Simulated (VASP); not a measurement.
# Mg2FeH6 (Fm-3m) in VASP: notebook

Runs on Mg2FeH6. Level: r2SCAN. Tasks: single point, relaxation of cell and atoms.

All numbers are computed with VASP 6.6.1; they aren't measurements. Logs are shortened: lines on timing, memory, paths and dates and some standing lists are left out, and cuts for length are marked.

### Step 1. The cell of the first run

It takes space group Fm-3m (No. 225, cubic). Conventional cell: a = 6.359 Å, b = 6.359 Å, c = 6.359 Å, α = 90.00°, β = 90.00°, γ = 90.00°. Within 3.0 Å of Mg (site symmetry -43m) lie 12 H at 2.25 Å and 4 Fe at 2.75 Å. Within 2.1 Å of Fe (site symmetry m-3m) lie 6 H at 1.55 Å. Within 2.1 Å of H (site symmetry 4mm) lie 1 Fe at 1.55 Å.

### Step 2. Single point, r2SCAN

Contents of POSCAR:

```
Mg2FeH6
1.0
    0.0000000000      3.1795347957      3.1795347957
    3.1795347957      0.0000000000      3.1795347957
    3.1795347957      3.1795347957      0.0000000000
Mg Fe H
2 1 6
Direct
    0.2500000000      0.2500000000      0.2500000000
    0.7500000000      0.7500000000      0.7500000000
    0.0000000000      0.0000000000      0.0000000000
    0.7570326054      0.2429673946      0.2429673946
    0.2429673946      0.7570326054      0.2429673946
    0.2429673946      0.7570326054      0.7570326054
    0.7570326054      0.2429673946      0.7570326054
    0.2429673946      0.2429673946      0.7570326054
    0.7570326054      0.7570326054      0.2429673946
```

Contents of INCAR.step1:

```
SYSTEM = Mg2FeH6
ALGO = Normal
EDIFF = 1E-4
ENCUT = 520
GGA = PE
ISMEAR = 0
LASPH = .True.
LCHARG = .False.
LREAL = .False.
LWAVE = .True.
NBANDS = 19
NELM = 80
PREC = Accurate
SIGMA = 0.02
```

Contents of INCAR.step2:

```
SYSTEM = Mg2FeH6
ALGO = Normal
EDIFF = 1E-6
ENCUT = 520
ISIF = 2
ISMEAR = 0
ISTART = 1
LASPH = .True.
LCHARG = .True.
LELF = .True.
LMIXTAU = .True.
LREAL = .False.
LVHAR = .True.
LWAVE = .False.
METAGGA = R2SCAN
NBANDS = 19
NELM = 80
PREC = Accurate
SIGMA = 0.02
```

Contents of KPOINTS:

```
k-points
0
Gamma
  8 8 8
  0 0 0
```

Potentials or basis: VASP PAW PBE potentials, release 64 (Mg, Fe, H).

Launch:

```
> cat potpaw_PBE.64/Mg/POTCAR potpaw_PBE.64/Fe/POTCAR potpaw_PBE.64/H/POTCAR > POTCAR
> cp INCAR.step1 INCAR
> mpirun -np 1 vasp_std > vasp.out
> cp INCAR.step2 INCAR
> mpirun -np 1 vasp_std > vasp.out
```

OUTCAR:

```text
SYSTEM = Mg2FeH6
   EDIFF = 1E-6
   ENCUT = 520
   ISIF = 2
   ISMEAR = 0
   ISTART = 1
   LASPH = .True.
   LREAL = .False.
   METAGGA = R2SCAN
   NELM = 80
   PREC = Accurate

 ion  position               nearest neighbor table
   1  0.250  0.250  0.250-   4 2.25   7 2.25   9 2.25   5 2.25   6 2.25   9 2.25   6 2.25   7 2.25
                             8 2.25   4 2.25   5 2.25   8 2.25   3 2.75   3 2.75   3 2.75   3 2.75
   2  0.750  0.750  0.750-   6 2.25   7 2.25   9 2.25   4 2.25   5 2.25   9 2.25   4 2.25   7 2.25
                             8 2.25   5 2.25   6 2.25   8 2.25   3 2.75   3 2.75   3 2.75   3 2.75
   3  0.000  0.000  0.000-   4 1.55   5 1.55   6 1.55   7 1.55   8 1.55   9 1.55   2 2.75   2 2.75
                             1 2.75   2 2.75   2 2.75   1 2.75   1 2.75   1 2.75
   4  0.757  0.243  0.243-   3 1.55   2 2.25   1 2.25   2 2.25   1 2.25
   5  0.243  0.757  0.243-   3 1.55   2 2.25   1 2.25   2 2.25   1 2.25
   6  0.243  0.757  0.757-   3 1.55   2 2.25   2 2.25   1 2.25   1 2.25
   7  0.757  0.243  0.757-   3 1.55   2 2.25   2 2.25   1 2.25   1 2.25
   8  0.243  0.243  0.757-   3 1.55   2 2.25   1 2.25   2 2.25   1 2.25
   9  0.757  0.757  0.243-   3 1.55   2 2.25   2 2.25   1 2.25   1 2.25

  LATTYP: Found a face centered cubic cell.
 ALAT       =     6.3590695914

  Lattice vectors:

 A1 = (   0.0000000000,   3.1795347957,   3.1795347957)
 A2 = (   3.1795347957,   0.0000000000,   3.1795347957)
 A3 = (   3.1795347957,   3.1795347957,   0.0000000000)

Analysis of symmetry for initial positions (statically):
=====================================================================
 Subroutine PRICEL returns:
 Original cell was already a primitive cell.

 Routine SETGRP: Setting up the symmetry group for a
 face centered cubic supercell.

 Subroutine GETGRP returns: Found 48 space group operations
 (whereof 48 operations were pure point group operations)
 out of a pool of 48 trial point group operations.

The static configuration has the point symmetry O_h .

Analysis of symmetry for dynamics (positions and initial velocities):
=====================================================================
 Subroutine PRICEL returns:
 Original cell was already a primitive cell.

 Routine SETGRP: Setting up the symmetry group for a
 face centered cubic supercell.

 Subroutine GETGRP returns: Found 48 space group operations
 (whereof 48 operations were pure point group operations)
 out of a pool of 48 trial point group operations.

The dynamic configuration has the point symmetry O_h .

 Subroutine INISYM returns: Found 48 space group operations
 (whereof 48 operations are pure point group operations),
 and found     1 'primitive' translations

----------------------------------------------------------------------------------------

                                     Primitive cell

  volume of cell :      64.2866

  direct lattice vectors                    reciprocal lattice vectors
     0.000000000  3.179534796  3.179534796    -0.157255709  0.157255709  0.157255709
     3.179534796  0.000000000  3.179534796     0.157255709 -0.157255709  0.157255709
     3.179534796  3.179534796  0.000000000     0.157255709  0.157255709 -0.157255709

  length of vectors
     4.496541230  4.496541230  4.496541230     0.272374879  0.272374879  0.272374879

  position of ions in fractional coordinates (direct lattice)
     0.250000000  0.250000000  0.250000000
     0.750000000  0.750000000  0.750000000
     0.000000000  0.000000000  0.000000000
     0.757032605  0.242967395  0.242967395
     0.242967395  0.757032605  0.242967395
     0.242967395  0.757032605  0.757032605
     0.757032605  0.242967395  0.757032605
     0.242967395  0.242967395  0.757032605
     0.757032605  0.757032605  0.242967395

  ion indices of the primitive-cell ions
   primitive index   ion index
                 1           1
                 2           2
                 3           3
                 4           4
                 5           5
                 6           6
                 7           7
                 8           8
                 9           9

----------------------------------------------------------------------------------------

 KPOINTS: k-points

Automatic generation of k-mesh.
 Grid dimensions read from file:
 generate k-points for:    8    8    8

 Generating k-lattice:

  Cartesian coordinates                     Fractional coordinates (reciprocal lattice)
    -0.019656964  0.019656964  0.019656964     0.125000000  0.000000000  0.000000000
     0.019656964 -0.019656964  0.019656964     0.000000000  0.125000000  0.000000000
     0.019656964  0.019656964 -0.019656964     0.000000000  0.000000000  0.125000000

  Length of vectors
     0.034046860  0.034046860  0.034046860

  Shift w.r.t. Gamma in fractional coordinates (k-lattice)
     0.000000000  0.000000000  0.000000000

 Subroutine IBZKPT returns following result:
 ===========================================

 Found     29 irreducible k-points:

 Following reciprocal coordinates:
            Coordinates               Weight
  0.000000  0.000000  0.000000      1.000000
  0.125000  0.000000  0.000000      8.000000
  0.250000  0.000000  0.000000      8.000000
  0.375000  0.000000  0.000000      8.000000
  0.500000  0.000000  0.000000      4.000000
  0.125000  0.125000  0.000000      6.000000
[... 16 lines left out ...]
  0.500000  0.250000  0.125000     48.000000
 -0.375000  0.250000  0.125000     24.000000
 [... further k-points ...]
   k-points           NKPTS =     29   k-points in BZ     NKDIM =     29   number of bands    NBANDS=     19
   number of dos      NEDOS =    301   number of ions     NIONS =      9
   total plane-waves  NPLWV =  46656
   dimension x,y,z NGX =    36 NGY =   36 NGZ =   36
   dimension x,y,z NGXF=    72 NGYF=   72 NGZF=   72
   ions per type =               2   1   6
   NGX,Y,Z   is equivalent  to a cutoff of  13.31, 13.31, 13.31 a.u.
   NGXF,Y,Z  is equivalent  to a cutoff of  26.62, 26.62, 26.62 a.u.
 SYSTEM =  Mg2FeH6
   PREC   = accura    normal or accurate (medium, high low for compatibility)
   ISTART =      1    job   : 0-new  1-cont  2-samecut
   ICHARG =      0    charge: 1-file 2-atom 10-const
   ISPIN  =      1    spin polarized calculation?
   LNONCOLLINEAR =      F non collinear calculations
   LSORBIT =      F    spin-orbit coupling
   LASPH  =      T    aspherical Exc in radial PAW
   ENCUT  =  520.0 eV  38.22 Ry    6.18 a.u.   8.36  8.36  8.36*2*pi/ulx,y,z
   NELM   =     80;   NELMIN=  2; NELMDL=  0     # of ELM steps
   EDIFF  = 0.1E-05   stopping-criterion for ELM
   LREAL  =      F    real-space projection
   EDIFFG = 0.1E-04   stopping-criterion for IOM
   NSW    =      0    number of steps for IOM
   IBRION =     -1    ionic relax: 0-MD 1-quasi-New 2-CG
   NFREE  =      0    steps in history (QN), initial steepest desc. (CG)
   ISIF   =      2    stress and relaxation
   ISYM   =      2    0-nonsym 1-usesym 2-fastsym
   POTIM  = 0.5000    time-step for ionic-motion
   TEBEG  =    0.0;   TEEND  =   0.0 temperature during run
   PSTRESS=    0.0 pullay stress
   NELECT =      18.0000    total number of electrons
   NUPDOWN=      -1.0000    fix difference up-down
   EMIN   =  10.00;   EMAX   =-10.00  energy-range for DOS
   EFERMI =   0.00;   METHOD = LEGACY
   ISMEAR =     0;   SIGMA  =   0.02  broadening in eV -4-tet -1-fermi 0-gaus
   EFERMI_NEDOS =   21; number of points for ismear=-14 and -15
   IALGO  =     38    algorithm
   IMIX   =      4    mixing-type and parameters
     AMIX     =   0.40;   BMIX     =  1.00
     AMIX_MAG =   1.60;   BMIX_MAG =  1.00
  volume/ion in A,a.u.               =       7.14        48.20
  Fermi-wavevector in a.u.,A,eV,Ry     =   1.071006  2.023909 15.606628  1.147055
  Thomas-Fermi vector in A             =   2.206734
   LORBIT       =      0    0 simple, 1 ext, 2 COOP (PROOUT), +10 PAW based schemes
   METAGGA = R2SCAN    functional components
   LHFCALC =     F    Hartree Fock is set to
   AEXX    =    0.0000 exact exchange contribution
   IVDW    =     0    specifies the selected vdW correction
   LEPSILON=     F    determine dielectric tensor
   LRPA    =     F    only Hartree local field effects (RPA)
 non-spin polarized calculation
 Gauss-broadening in eV      SIGMA  =   0.02
  energy-cutoff  :      520.00
  volume of cell :       64.29
 maximum number of plane-waves:      1759
 NGX is ok and might be reduce to    36
   NGX = 17   NGY = 17   NGZ = 17

 number of electron      17.9999990 magnetization

 Free energy of the ion-electron system (eV)
  ---------------------------------------------------
  ext. energy  EPLUGINS =         0.00000000
  ---------------------------------------------------
  free energy    TOTEN  =       -46.27124237 eV

  energy without entropy =      -46.27124237  energy(sigma->0) =      -46.27124237

 E-fermi :   2.3236     XC(G=0): -10.7079

 val. band max:        2.2068236394   @ k =  -0.2500   0.5000   0.2500
 cond. band min:       4.6516405329   @ k =   0.5000   0.5000   0.0000
 fundamental gap:      2.4448168934
 Fermi energy:         2.3236385761

 k-point     1 :       0.0000    0.0000    0.0000
  band No.  band energies     occupation
      1      -7.6584      2.00000
      2      -0.9796      2.00000
      3      -0.9796      2.00000
      4      -0.1214      2.00000
      5      -0.1214      2.00000
      6      -0.1214      2.00000
[... 11 lines left out ...]
     18       9.9656      0.00000
     19      10.6502      0.00000

 k-point     2 :       0.1250    0.0000    0.0000
  band No.  band energies     occupation
      1      -7.4899      2.00000
      2      -1.1009      2.00000
      3      -1.1009      2.00000
      4      -0.7734      2.00000
      5      -0.0580      2.00000
      6      -0.0580      2.00000
[... 476 lines left out ...]
 k-point    24 :      -0.3750    0.2500    0.1250
  band No.  band energies     occupation
      1      -5.0799      2.00000
      2      -4.2437      2.00000
      3      -2.0065      2.00000
      4      -1.7996      2.00000
      5      -0.7360      2.00000
      6       0.0855      2.00000
[... 11 lines left out ...]
     18      15.5573      0.00000
     19      15.6424      0.00000

 [... further k-points ...]
[... 5 lines left out ...]
  --------------------------------------------------------------------------------------
  -------------------------------------------------------------------------------------
  Total       -0.1609108     -0.1609108     -0.1609108     -0.0000000     -0.0000000      0.0000000
  in kB       -4.0102827     -4.0102827     -4.0102827     -0.0000000     -0.0000000      0.0000000
  external PRESSURE =      -4.0102827 kB  Pullay stress =       0.0000000 kB

 VOLUME and BASIS-vectors are now :
 -----------------------------------------------------------------------------
  energy-cutoff  :      520.00
  volume of cell :       64.29
      direct lattice vectors                 reciprocal lattice vectors
     0.000000000  3.179534796  3.179534796    -0.157255709  0.157255709  0.157255709
     3.179534796  0.000000000  3.179534796     0.157255709 -0.157255709  0.157255709
     3.179534796  3.179534796  0.000000000     0.157255709  0.157255709 -0.157255709

 POSITION                                       TOTAL-FORCE (eV/Angst)
 -----------------------------------------------------------------------------------
      1.58977      1.58977      1.58977         0.000000     -0.000000      0.000000
      4.76930      4.76930      4.76930         0.000000     -0.000000     -0.000000
      0.00000      0.00000      0.00000         0.000000     -0.000000      0.000000
      1.54505      3.17953      3.17953         0.029233     -0.000000      0.000000
      3.17953      1.54505      3.17953         0.000000      0.029233      0.000000
      4.81402      3.17953      3.17953        -0.029233     -0.000000      0.000000
      3.17953      4.81402      3.17953         0.000000     -0.029233      0.000000
      3.17953      3.17953      1.54505         0.000000     -0.000000      0.029233
      3.17953      3.17953      4.81402         0.000000     -0.000000     -0.029233
 -----------------------------------------------------------------------------------
    total drift:                               -0.000000      0.000000      0.000000

  FREE ENERGIE OF THE ION-ELECTRON SYSTEM (eV)
  ---------------------------------------------------
  free  energy   TOTEN  =       -46.2712423709 eV

  energy  without entropy=      -46.2712423709  energy(sigma->0) =      -46.27124237
```

It took 5.6 min on 1 thread of Intel Xeon 8259CL, shared host; peak memory 0.24 GiB.

Results:

```yaml
Free_energy: -46.2712 eV
Pressure: -0.4 GPa
Largest_force: 0.029 eV/Å
Band_gap_on_the_k_mesh: 2.44 eV
```

Forces in eV/Å, atoms in the order of the input:
```
Mg   0.000  0.000  0.000
Mg   0.000  0.000  0.000
Fe   0.000  0.000  0.000
H    0.029  0.000  0.000
H    0.000  0.029  0.000
H   -0.029  0.000  0.000
H    0.000 -0.029  0.000
H    0.000  0.000  0.029
H    0.000  0.000 -0.029
```

Levels at points of the mesh, in eV from the valence-band top:
| k point | band 6 | band 7 | band 8 | band 9 | band 10 | band 11 | band 12 | band 13 |
| --- | --- | --- | --- | --- | --- | --- | --- | --- |
| (0.00, 0.00, 0.00) | -2.33 | -0.73 | -0.73 | -0.73 | 5.86 | 5.86 | 5.86 | 5.91 |
| (0.50, 0.00, 0.00) | -1.99 | -0.46 | -0.26 | -0.26 | 4.06 | 4.06 | 4.72 | 5.79 |
| (0.50, 0.50, 0.00) | -2.77 | -1.30 | 0.00 | 0.00 | 2.44 | 4.32 | 6.84 | 8.82 |

Caveat: the PAW data sets were made with another functional, which shifts forces and pressure a little.

### Step 3. Single point, r2SCAN (7.36 Å³/atom)

This run uses another cell than the first one, of 7.36 Å³/atom.

Contents of POSCAR:

```
Mg2FeH6
1.0
    0.0000000000      3.2110173857      3.2110173857
    3.2110173857      0.0000000000      3.2110173857
    3.2110173857      3.2110173857      0.0000000000
Mg Fe H
2 1 6
Direct
    0.2500000000      0.2500000000      0.2500000000
    0.7500000000      0.7500000000      0.7500000000
    0.0000000000      0.0000000000      0.0000000000
    0.7587097569      0.2412902431      0.2412902431
    0.2412902431      0.7587097569      0.2412902431
    0.2412902431      0.7587097569      0.7587097569
    0.7587097569      0.2412902431      0.7587097569
    0.2412902431      0.2412902431      0.7587097569
    0.7587097569      0.7587097569      0.2412902431
```

Contents of INCAR.step1:

```
  ALGO = Normal
  EDIFF = 1E-4
  ENCUT = 520
  GGA = PE
  ISMEAR = 0
  LASPH = True
  LCHARG = False
  LREAL = False
  LWAVE = True
  NBANDS = 19
  NELM = 80
  PREC = Accurate
  SIGMA = 0.02
```

Contents of INCAR.step2:

```
  ALGO = Normal
  EDIFF = 1E-7
  ENCUT = 520
  ISIF = 2
  ISMEAR = 0
  ISTART = 1
  LASPH = True
  LCHARG = True
  LELF = True
  LMIXTAU = True
  LREAL = False
  LVHAR = True
  LWAVE = False
  METAGGA = R2SCAN
  NBANDS = 19
  NELM = 80
  PREC = Accurate
  SIGMA = 0.02
```

Contents of KPOINTS:

```
k-points
0
Gamma
  8 8 8
```

Potentials or basis: VASP PAW PBE potentials, release 64 (Mg, Fe, H).

Launch:

```
> cat potpaw_PBE.64/Mg/POTCAR potpaw_PBE.64/Fe/POTCAR potpaw_PBE.64/H/POTCAR > POTCAR
> cp INCAR.step1 INCAR
> mpirun -np 1 vasp_std > vasp.out
> cp INCAR.step2 INCAR
> mpirun -np 1 vasp_std > vasp.out
```

Wall time 5.4 min (1 thread of Intel Xeon 8259CL, shared host); peak memory 0.24 GiB.

It converged, with:

| Property | Result |
| --- | --- |
| Free energy | -46.2524 eV |
| Pressure | -2.8 GPa |
| Largest force | 0.027 eV/Å |
| Band gap on the k mesh | 2.42 eV |

Forces on the atoms (eV/Å):
```
Mg   0.000  0.000  0.000
Mg   0.000  0.000  0.000
Fe   0.000  0.000  0.000
H    0.027  0.000  0.000
H    0.000  0.027  0.000
H   -0.027  0.000  0.000
H    0.000 -0.027  0.000
H    0.000  0.000  0.027
H    0.000  0.000 -0.027
```

Levels at points of the mesh, in eV from the valence-band top:
```
           k point  band 6  band 7  band 8  band 9  band 10  band 11  band 12  band 13
(0.00, 0.00, 0.00)   -2.32   -0.70   -0.70   -0.70     5.73     5.73     5.73     5.79
(0.50, 0.00, 0.00)   -2.02   -0.46   -0.25   -0.25     4.00     4.00     4.65     5.57
(0.50, 0.50, 0.00)   -2.76   -1.27    0.00    0.00     2.42     4.18     6.70     8.53
```

Caveat: the PAW data sets were made with another functional, which shifts forces and pressure a little. Spin polarisation is off, so any magnetic state and its effect on volume and gap are missing.

### Step 4. Single point, r2SCAN (7.57 Å³/atom)

This run uses another cell than the first one, of 7.57 Å³/atom.

Contents of POSCAR:

```
Mg2FeH6
1.0
    0.0000000000      3.2418944471      3.2418944471
    3.2418944471      0.0000000000      3.2418944471
    3.2418944471      3.2418944471      0.0000000000
Mg Fe H
2 1 6
Direct
    0.2500000000      0.2500000000      0.2500000000
    0.7500000000      0.7500000000      0.7500000000
    0.0000000000      0.0000000000      0.0000000000
    0.7603377600      0.2396622400      0.2396622400
    0.2396622400      0.7603377600      0.2396622400
    0.2396622400      0.7603377600      0.7603377600
    0.7603377600      0.2396622400      0.7603377600
    0.2396622400      0.2396622400      0.7603377600
    0.7603377600      0.7603377600      0.2396622400
```

Contents of INCAR.step1:

```
PREC = Accurate ; ENCUT = 520
ISMEAR = 0 ; SIGMA = 0.02
LREAL = False ; LASPH = True
NELM = 80 ; NBANDS = 19
GGA = PE ; ALGO = Normal
EDIFF = 1E-4 ; LWAVE = True
LCHARG = False
```

Contents of INCAR.step2:

```
PREC = Accurate ; ENCUT = 520
EDIFF = 1E-6 ; ISMEAR = 0
SIGMA = 0.02 ; LREAL = False
LASPH = True ; NELM = 80
ALGO = Normal ; ISIF = 2
LWAVE = False ; LCHARG = True
METAGGA = R2SCAN ; LMIXTAU = True
LELF = True ; LVHAR = True
NBANDS = 19 ; ISTART = 1
```

Contents of KPOINTS:

```
Automatic mesh
0
Gamma
  8 8 8
```

Launch:

```
> cat potpaw_PBE.64/Mg/POTCAR potpaw_PBE.64/Fe/POTCAR potpaw_PBE.64/H/POTCAR > POTCAR
> cp INCAR.step1 INCAR
> mpirun -np 1 vasp_std > vasp.out
> cp INCAR.step2 INCAR
> mpirun -np 1 vasp_std > vasp.out
```

Run time: 5.1 min. Hardware: 1 thread of Intel Xeon 8259CL, shared host; peak memory 0.24 GiB.

It converged, with:

- Free energy: -46.2072 eV
- Pressure: -4.8 GPa
- Largest force: 0.025 eV/Å
- Band gap on the k mesh: 2.39 eV

Forces on the atoms (eV/Å):
```
Mg   0.000  0.000  0.000
Mg   0.000  0.000  0.000
Fe   0.000  0.000  0.000
H    0.025  0.000  0.000
H    0.000  0.025  0.000
H   -0.025  0.000  0.000
H    0.000 -0.025  0.000
H    0.000  0.000  0.025
H    0.000  0.000 -0.025
```

Levels at points of the mesh, in eV from the valence-band top:
```
           k point  band 5  band 6  band 7  band 8  band 9  band 10  band 11  band 12  band 13  band 14
(0.00, 0.00, 0.00)   -2.32   -2.32   -0.68   -0.68   -0.68     5.60     5.60     5.60     5.69     5.69
(0.50, 0.00, 0.00)   -2.05   -2.05   -0.46   -0.25   -0.25     3.94     3.94     4.59     5.36     7.94
(0.50, 0.50, 0.00)   -3.65   -2.76   -1.24    0.00    0.00     2.39     4.04     6.57     8.25     9.90
```

Caveat: the cell stands under tension; the PAW data sets were made with another functional, which shifts forces and pressure a little.

(Continued in part 2 of 2.)
